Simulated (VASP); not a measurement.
# VASP on CoSn: levels and jobs varied, part 2 of 4

How do the results for CoSn move with the method? The start is a computed cell from the Materials Project.

VASP 6.6.1, plane waves and PAW; the level of theory is named at each step.

So far, pressure (GPa): step 2 (reference run) 3.71.

## 3. Full relaxation (AM05, cell expanded, through ASE)

This step: AM05, spin-polarised from a ferrimagnetic start; plane waves and PAW (Sn_d, Co) (VASP 6.6.1).

Properties are meant for the cell that this level of theory prefers, so cell and atoms are relaxed first (ISIF = 3) until forces and stress are small; EDIFFG sets the threshold. AM05 is built from the electron gas and the surface model, and does well on lattice constants.

run.py

```python
import numpy as np
from ase.calculators.vasp import Vasp
from ase.io import read

atoms = read('CoSn.xyz')

calc = Vasp(
    xc='am05',
    pp='PBE',
    prec='Accurate',
    encut=400,
    ediff=1e-06,
    nelm=100,
    ismear=2,
    sigma=0.2,
    lreal=False,
    algo='Normal',
    nbands=45,
    ispin=2,
    lmaxmix=4,
    lorbit=11,
    lwave=False,
    lcharg=False,
    kpar=2,
    ibrion=2,
    nsw=60,
    isif=3,
    ediffg=-0.01,
    pp_version='64',
    setups={'Sn': '_d', 'Co': ''},
    kpts=(5, 5, 5),
    gamma=True,
    txt='vasp.out',
    magmom=[0.0, 0.0, 0.0, 2.0, -2.0, 2.0],
)
atoms.calc = calc

print("energy (eV):", round(atoms.get_potential_energy(), 6))
print("Fermi level (eV):", round(calc.get_fermi_level(), 4))
print("forces (eV/A):")
print(np.round(atoms.get_forces(), 4))
print("stress (GPa, Voigt, tension positive):", np.round(atoms.get_stress() * 160.21766, 3))
print("magnetic moment (muB):", round(atoms.get_magnetic_moment(), 3))
print("cell (A, degrees):", np.round(atoms.cell.cellpar(), 4))
print("volume (A^3):", round(atoms.get_volume(), 4))
print("positions:")
print(np.round(atoms.get_scaled_positions(), 5))
```

CoSn.xyz

```xyz
6
Lattice="5.3823612549 0.0000000000 0.0000000000 -2.6911806275 4.6612615791 0.0000000000 0.0000000000 0.0000000000 4.2964072125" Properties=species:S:1:pos:R:3 pbc="T T T"
Sn     0.0000000000      0.0000000000      0.0000000000
Sn    -0.0000000003      3.1075077196      2.1482036062
Sn     2.6911806277      1.5537538595      2.1482036062
Co     2.6911806274      0.0000000000      0.0000000000
Co     1.3455903137      2.3306307895      0.0000000000
Co    -1.3455903138      2.3306307895      0.0000000000
```

The projector-augmented-wave data sets are Sn_d and Co (PBE family, release 64).

Command:

```console
$ export ASE_VASP_COMMAND="mpirun -np 2 vasp_std"
$ python run.py
```

The log of the run:

```text
energy (eV): -35.476642
Fermi level (eV): 10.1882
forces (eV/A):
[[-0.      0.      0.    ]
 [-0.0002  0.0001  0.    ]
 [ 0.0002 -0.0001  0.    ]
 [-0.      0.      0.    ]
 [-0.      0.      0.    ]
 [-0.      0.      0.    ]]
stress (GPa, Voigt, tension positive): [-0.054 -0.054 -0.06  -0.    -0.     0.   ]
magnetic moment (muB): 0.001
cell (A, degrees): [  5.2051   5.2051   4.1688  90.      90.     120.0002]
volume (A^3): 97.8122
positions:
[[0.      0.      0.     ]
 [0.33333 0.66667 0.5    ]
 [0.66667 0.33333 0.5    ]
 [0.5     1.      0.     ]
 [0.5     0.5     0.     ]
 [1.      0.5     0.     ]]
```

Elapsed: 3.5 min, on 2 MPI ranks of Intel Xeon 6975P-C (Granite Rapids), shared host; peak memory 0.57 GiB; 6.9 min of CPU time.

ASE turned this into the INCAR:

```
ENCUT = 400.000000
SIGMA = 0.200000
EDIFF = 1.00e-06
EDIFFG = -1.00e-02
ALGO = Normal
GGA = AM
PREC = Accurate
IBRION = 2
ISIF = 3
ISMEAR = 2
ISPIN = 2
KPAR = 2
LMAXMIX = 4
LORBIT = 11
NBANDS = 45
NELM = 100
NSW = 60
MAGMOM = 3*0.0000 1*2.0000 1*-2.0000 1*2.0000
LCHARG = .FALSE.
LWAVE = .FALSE.
LREAL = .FALSE.
```

The KPOINTS that ASE wrote:

```
KPOINTS created by Atomic Simulation Environment
0
Gamma
5 5 5
0 0 0
```

VASP's own log, vasp.out:

```text
[banner, memory and clock lines left out]
running    2 mpi-ranks, on    1 nodes
 distrk:  each k-point on    1 cores,    2 groups
 distr:  one band on    1 cores,    1 groups

 POSCAR found type information on POSCAR SnCo
 POSCAR found :  2 types and       6 ions
|                                                                             |
|               ----> ADVICE to this user running VASP <----                  |
|                                                                             |
|     You enforced a specific xc type in the INCAR file but a different       |
|     [... a line on the potential file left out ...]
|     I HOPE YOU KNOW WHAT YOU ARE DOING!                                     |
|                                                                             |

 LDA part: xc-table for (Slater+PW92), standard interpolation
 POSCAR, INCAR and KPOINTS ok, starting setup
 FFT: planning ... GRIDC
 FFT: planning ... GRID_SOFT
 FFT: planning ... GRID
 WAVECAR not read
 entering main loop
       N       E                     dE             d eps       ncg     rms          rms(c)
DAV:   1     0.635539483212E+03    0.63554E+03   -0.26439E+04  4942   0.203E+03
DAV:   2     0.609092656551E+02   -0.57463E+03   -0.55577E+03  4860   0.533E+02
DAV:   3    -0.328339197258E+02   -0.93743E+02   -0.90957E+02  5013   0.200E+02
DAV:   4    -0.374693264694E+02   -0.46354E+01   -0.46044E+01  5576   0.509E+01
DAV:   5    -0.376091792227E+02   -0.13985E+00   -0.13983E+00  6499   0.804E+00    0.170E+01
DAV:   6    -0.435709458573E+02   -0.59618E+01   -0.49105E+01  5561   0.670E+01    0.270E+01
DAV:   7    -0.351438290244E+02    0.84271E+01   -0.25417E+01  5654   0.522E+01    0.612E+00
DAV:   8    -0.370283350722E+02   -0.18845E+01   -0.76023E+00  6299   0.310E+01    0.197E+01
DAV:   9    -0.351190118459E+02    0.19093E+01   -0.87295E+00  6075   0.226E+01    0.321E+00
DAV:  10    -0.350915710573E+02    0.27441E-01   -0.35691E-01  5573   0.489E+00    0.144E+00
DAV:  11    -0.350883613539E+02    0.32097E-02   -0.28424E-02  6039   0.132E+00    0.740E-01
DAV:  12    -0.350875497279E+02    0.81163E-03   -0.10539E-02  6279   0.904E-01    0.214E-01
DAV:  13    -0.350885090095E+02   -0.95928E-03   -0.40338E-03  6216   0.538E-01    0.167E-01
DAV:  14    -0.350887715481E+02   -0.26254E-03   -0.74095E-04  6121   0.201E-01    0.102E-01
DAV:  15    -0.350889408342E+02   -0.16929E-03   -0.89244E-04  6610   0.302E-01    0.545E-02
DAV:  16    -0.350889651365E+02   -0.24302E-04   -0.16080E-04  6441   0.898E-02    0.260E-02
DAV:  17    -0.350889674744E+02   -0.23379E-05   -0.24013E-05  5101   0.443E-02    0.175E-02
DAV:  18    -0.350889693545E+02   -0.18801E-05   -0.97574E-06  4928   0.356E-02    0.680E-03
DAV:  19    -0.350889696731E+02   -0.31866E-06   -0.53888E-06  4661   0.217E-02
   1 F= -.35088970E+02 E0= -.35091419E+02  d E =-.350890E+02  mag=     0.2261
 curvature:   0.00 expect dE= 0.000E+00 dE for cont linesearch  0.000E+00
 trial: gam= 0.00000 g(F)=  0.419E-09 g(S)=  0.140E+01 ort = 0.000E+00 (trialstep = 0.100E+01)
 search vector abs. value=  0.140E+01
 bond charge predicted
       N       E                     dE             d eps       ncg     rms          rms(c)
DAV:   1    -0.687723610661E+02   -0.33683E+02   -0.49126E+02  5382   0.220E+02    0.463E+01
DAV:   2    -0.731588845073E+02   -0.43865E+01   -0.23360E+02  5296   0.186E+02    0.494E+01
DAV:   3    -0.364554323373E+02    0.36703E+02   -0.11039E+02  5522   0.136E+02    0.135E+01
DAV:   4    -0.357582097071E+02    0.69722E+00   -0.12880E+01  5514   0.226E+01    0.899E+00
DAV:   5    -0.351540621459E+02    0.60415E+00   -0.17394E+00  6991   0.125E+01    0.554E+00
DAV:   6    -0.350674115552E+02    0.86651E-01   -0.36570E-01  5622   0.538E+00    0.156E+00
DAV:   7    -0.351743719617E+02   -0.10696E+00   -0.49571E-01  5751   0.965E+00    0.423E+00
DAV:   8    -0.350549981857E+02    0.11937E+00   -0.36354E-01  5469   0.718E+00    0.992E-01
DAV:   9    -0.350556412996E+02   -0.64311E-03   -0.13649E-02  5607   0.698E-01    0.660E-01
DAV:  10    -0.350543432711E+02    0.12980E-02   -0.23437E-03  6622   0.475E-01    0.187E-01
DAV:  11    -0.350542906849E+02    0.52586E-04   -0.51816E-04  6455   0.192E-01    0.628E-02
DAV:  12    -0.350542918285E+02   -0.11437E-05   -0.33836E-05  5217   0.522E-02    0.335E-02
DAV:  13    -0.350542890496E+02    0.27789E-05   -0.39276E-06  4960   0.217E-02    0.132E-02
DAV:  14    -0.350542883380E+02    0.71165E-06   -0.16068E-06  3027   0.112E-02
   2 F= -.35054288E+02 E0= -.35056229E+02  d E =0.346813E-01  mag=     0.0569
[...]
3 F= -.35474175E+02 E0= -.35476355E+02  d E =-.385206E+00  mag=     0.0001
[...]
4 F= -.35474300E+02 E0= -.35476475E+02  d E =-.385330E+00  mag=     0.0003
 curvature:  -0.19 expect dE=-0.563E-04 dE for cont linesearch -0.951E-05
 ZBRENT: accuracy reached
 trial: gam= 0.00613 g(F)=  0.307E-11 g(S)=  0.290E-03 ort =-0.828E-02 (trialstep = 0.904E+00)
 search vector abs. value=  0.241E-03
 bond charge predicted
       N       E                     dE             d eps       ncg     rms          rms(c)
DAV:   1    -0.354751508300E+02   -0.85074E-03   -0.22672E-02  5462   0.940E-01    0.165E-01
DAV:   2    -0.354746400456E+02    0.51078E-03   -0.13332E-03  5788   0.529E-01    0.884E-02
DAV:   3    -0.354745166136E+02    0.12343E-03   -0.62493E-04  6178   0.307E-01    0.847E-02
DAV:   4    -0.354744147933E+02    0.10182E-03   -0.37031E-04  5528   0.216E-01    0.170E-02
DAV:   5    -0.354744123427E+02    0.24505E-05   -0.33812E-05  6252   0.789E-02    0.216E-02
DAV:   6    -0.354744103874E+02    0.19553E-05   -0.16443E-05  5335   0.554E-02    0.953E-03
DAV:   7    -0.354744097851E+02    0.60231E-06   -0.16028E-06  2544   0.179E-02
   5 F= -.35474410E+02 E0= -.35476642E+02  d E =-.109787E-03  mag=     0.0010
 trial-energy change:   -0.000110  1 .order   -0.000111   -0.000217   -0.000005
 step:   0.9240(harm=  0.9240)  dis= 0.00000  next Energy=   -35.474411 (dE=-0.111E-03)
 reached required accuracy - stopping structural energy minimisation
```

From OUTCAR (step 3):

```text
  LATTYP: Found a hexagonal cell.
 ALAT       =     5.3823612549
 C/A-ratio  =     0.7982383584

The static configuration has the point symmetry D_6h.

 Found     27 irreducible k-points:

   k-points           NKPTS =     27   k-points in BZ     NKDIM =     27   number of bands    NBANDS=     45

   ENCUT  =  400.0 eV  29.40 Ry    5.42 a.u.   8.78  8.78  7.01*2*pi/ulx,y,z

   NELECT =      69.0000    total number of electrons

 E-fermi :  10.1882

 spin component 1
 k-point     1 :       0.0000    0.0000    0.0000
  band No.  band energies     occupation
    ...
     30       9.8350      0.99795
     31       9.8350      0.99795
     32       9.8496      1.00029
     33       9.8875      1.01070
     34       9.8876      1.01070
     35      10.8010      0.00022
     36      10.9931      0.00000
     37      11.7286      0.00000
     38      11.7286      0.00000
     39      13.2979      0.00000
    ...

 k-point     2 :       0.2000    0.0000    0.0000
  band No.  band energies     occupation
    ...
     30       9.7313      0.99638
     31       9.8057      0.99549
     32       9.8793      1.00789
     33       9.9430      1.03534
     34      10.1580      0.65666
     35      10.8364      0.00009
     36      11.4256      0.00000
     37      11.9492      0.00000
     38      12.3427      0.00000
     39      13.6316      0.00000
    ...

 k-point     3 :      -0.2000    0.2000    0.0000
  band No.  band energies     occupation
    ...
     30       9.7313      0.99638
     31       9.8057      0.99549
     32       9.8793      1.00788
     33       9.9430      1.03533
     34      10.1580      0.65661
     35      10.8364      0.00009
     36      11.4256      0.00000
     37      11.9492      0.00000
     38      12.3426      0.00000
     39      13.6316      0.00000
    ...

 k-point     4 :       0.4000   -0.0000    0.0000
  band No.  band energies     occupation
    ...
     29       9.0040      1.00000
     30       9.4305      1.00000
     31       9.6556      0.99879
     32       9.8775      1.00729
     33       9.8793      1.00789
     34      10.9787      0.00000
     35      11.0065      0.00000
     36      11.9213      0.00000
     37      12.6076      0.00000
     38      13.0880      0.00000
    ...

  Total        0.0327420      0.0327261      0.0365526     -0.0000138      0.0000000      0.0000000
  in kB        0.5363186      0.5360585      0.5987368     -0.0002252      0.0000000      0.0000000
  external PRESSURE =       0.5570379 kB  Pullay stress =       0.0000000 kB

  energy-cutoff  :      400.00
  volume of cell :       97.81
      direct lattice vectors                 reciprocal lattice vectors
     5.205084641 -0.000006963  0.000000000     0.192119983  0.110920867  0.000000000
    -2.602548351  4.507732046  0.000000000     0.000000297  0.221841219  0.000000000
     0.000000000  0.000000000  4.168766721     0.000000000  0.000000000  0.239879098

 POSITION                                       TOTAL-FORCE (eV/Angst)
 -----------------------------------------------------------------------------------
     -2.60255      4.50773      0.00000        -0.000000      0.000000      0.000000
     -0.00000      3.00515      2.08438        -0.000150      0.000087      0.000000
      2.60254      1.50257      2.08438         0.000150     -0.000087      0.000000
     -0.00001      4.50773      0.00000        -0.000000      0.000000      0.000000
      1.30127      2.25386      0.00000        -0.000000      0.000000      0.000000
      3.90381      2.25386      0.00000        -0.000000      0.000000      0.000000
 -----------------------------------------------------------------------------------
    total drift:                                0.000000     -0.000000      0.000000

  FREE ENERGIE OF THE ION-ELECTRON SYSTEM (eV)
  ---------------------------------------------------
  free  energy   TOTEN  =       -35.4744097851 eV

  energy  without entropy=      -35.4833403532  energy(sigma->0) =      -35.47664243

 reached required accuracy - stopping structural energy minimisation

 total charge
# of ion       s       p       d       tot
------------------------------------------
    1        1.154   1.137  10.053  12.344
    2        1.122   1.293  10.085  12.500
    3        1.122   1.293  10.085  12.500
    4        0.412   0.492   7.494   8.398
    5        0.412   0.492   7.494   8.398
    6        0.412   0.492   7.494   8.398
--------------------------------------------------
tot          4.634   5.199  52.706  62.538

 magnetization (x)
# of ion       s       p       d       tot
------------------------------------------
    1        0.000  -0.000   0.000  -0.000
    2       -0.000  -0.000  -0.000  -0.000
    3       -0.000  -0.000  -0.000  -0.000
    4        0.000   0.000   0.000   0.000
    5        0.000   0.000   0.000   0.000
    6        0.000   0.000   0.000   0.000
--------------------------------------------------
tot          0.000  -0.000   0.001   0.001

[... 2 parts as in an earlier step ...]

[... 11 further parts left out ...]
```

CONTCAR:

```
Sn Co
   1.00000000000000
     5.2050846406233369   -0.0000069634358930    0.0000000000000000
    -2.6025483508724032    4.5077320459185310    0.0000000000000000
     0.0000000000000000    0.0000000000000000    4.1687667209545705
  Sn              Co
     3     3
Direct
     0.0000000000000000    1.0000000000000000    0.0000000000000000
     0.3333334745154650    0.6666665254993498    0.4999999999883613
     0.6666665254845350    0.3333334745006502    0.4999999999883613
     0.4999999999907132    1.0000000000000000    0.0000000000000000
     0.4999999999946354    0.4999999999892708    0.0000000000000000
     0.9999999999853486    0.4999999999892708    0.0000000000000000
```

The k-mesh is coarse for a metal. The PAW data sets were made with PBE, which is usual practice but a small mismatch for other functionals. After so large a change of volume the plane waves of the start cell no longer fit, so the final stress carries a basis-set error. The run keeps the 8 symmetry operations of its start, so it cannot find a distortion of lower symmetry.

Relaxation path:

| step | energy less that of the first step (eV) | largest force (eV/Å) | pressure (GPa) | volume (Å³) |
| --- | --- | --- | --- | --- |
| 1 | 0.0000 | 0.0001 | -11.31 | 107.79 |
| 2 | 0.0347 | 0.0001 | 17.01 | 89.19 |
| 3 | -0.3852 | 0.0002 | -0.24 | 98.00 |
| 4 | -0.3853 | 0.0000 | 0.08 | 97.81 |
| 5 | -0.3854 | 0.0002 | 0.06 | 97.81 |

| conventional cell, symmetrised | before | after | change |
| --- | --- | --- | --- |
| a (Å) | 5.382 | 5.205 | -3.3 % |
| b (Å) | 5.382 | 5.205 | -3.3 % |
| c (Å) | 4.296 | 4.169 | -3.0 % |
| volume (Å³/atom) | 17.97 | 16.30 | -9.3 % |

Final coordinates:

```xyz
6
Lattice="5.2051 0.0000 0.0000 -2.6025 4.5077 0.0000 0.0000 0.0000 4.1688" Properties=species:S:1:pos:R:3 pbc="T T T"
Sn    0.0000    0.0000    0.0000
Sn    0.0000    3.0052    2.0844
Sn    2.6025    1.5026    2.0844
Co    2.6025    0.0000    0.0000
Co    1.3013    2.2539    0.0000
Co   -1.3013    2.2539    0.0000
```

This step gave:

| Quantity | Value |
| --- | --- |
| irreducible k-points | 27 |
| symmetry operations | 8 |
| free energy (TOTEN) | -35.47 eV |
| energy at zero smearing | -35.48 eV |
| Fermi energy | 10.19 eV |
| pressure | 0.05570 GPa |
| moment of the cell, from the last line of the log | 0 μB |
| SCF cycles over all ionic steps | 65 |

It ends with forces that vanish by symmetry and a pressure of 0.06 GPa.

(Continued in part 3 of 4.)

[Lines on the potential files, build, host, timing and source positions are cut from VASP's logs without a mark.]

[Logs are printed without paths, hosts, clocks, repeated set-up lines and the standing remarks that a program may print on its own settings, such as how far it seeks lower states.]

[Hosts, paths, dates, database ids (printed as entryN), source tags and the programs' standing remarks are cut or masked in the printed files.]

[A measured line is paired with the nearest computed mode of its activity, which favours agreement.]

[In band tables of VASP the shares of atoms and orbitals are scaled to a sum of 1 inside the atoms' spheres.]
